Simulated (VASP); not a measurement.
Here is a VASP 6.6.1 calculation.

Contents of INCAR:

```
  PREC = Accurate
  ENCUT = 600
  EDIFF = 1E-7
  ISMEAR = 0
  SIGMA = 0.1
  LREAL = F
  LASPH = T
  NELM = 100
  ALGO = Fast
  ISIF = 3
  LWAVE = F
  LCHARG = F
  GGA = PE
  IBRION = 2
  NSW = 100
  EDIFFG = -0.01
```

KPOINTS

```
Automatic mesh
0
Gamma
  12 12 12
```

The input POSCAR:

```
AgAu3
1.0
    4.1216316200      0.0000000000      0.0000000000
    0.0000000000      4.1216316200      0.0000000000
    0.0000000000      0.0000000000      4.1216316200
Ag Au
1 3
Direct
    0.5000000000      0.5000000000      0.5000000000
    0.5000000000      0.0000000000      0.0000000000
    0.0000000000      0.5000000000      0.0000000000
    0.0000000000      0.0000000000      0.5000000000
```

Potentials or basis: VASP PAW PBE potentials, release 64 (Ag, Au).

Run with:

```sh
$ cat potpaw_PBE.64/Ag/POTCAR potpaw_PBE.64/Au/POTCAR > POTCAR
$ mpirun -np 1 vasp_std > vasp.out
```

Problem. Predict the relaxed cell.

Solution. a = 4.149 Å, b = 4.149 Å, c = 4.149 Å, α = 90.00°, β = 90.00°, γ = 90.00°.

Problem. Predict the relaxed volume.

Solution. 17.86 Å³/atom.

The path:
| step | energy change (eV) | largest force (eV/Å) | pressure (GPa) | volume (Å³) |
| --- | --- | --- | --- | --- |
| 1 | 0.0000 | 0.0000 | 2.67 | 70.02 |
| 2 | 0.0015 | 0.0000 | -2.59 | 73.02 |
| 3 | -0.0116 | 0.0000 | 0.02 | 71.44 |

The run has no spin-orbit coupling, so splittings on Au are missing.

Cost: the PBE cell relaxation behind this (4 atoms in its input) took 3.2 min on one MPI rank of Intel Xeon 6975P-C (Granite Rapids). The host was shared, so the time is rough.
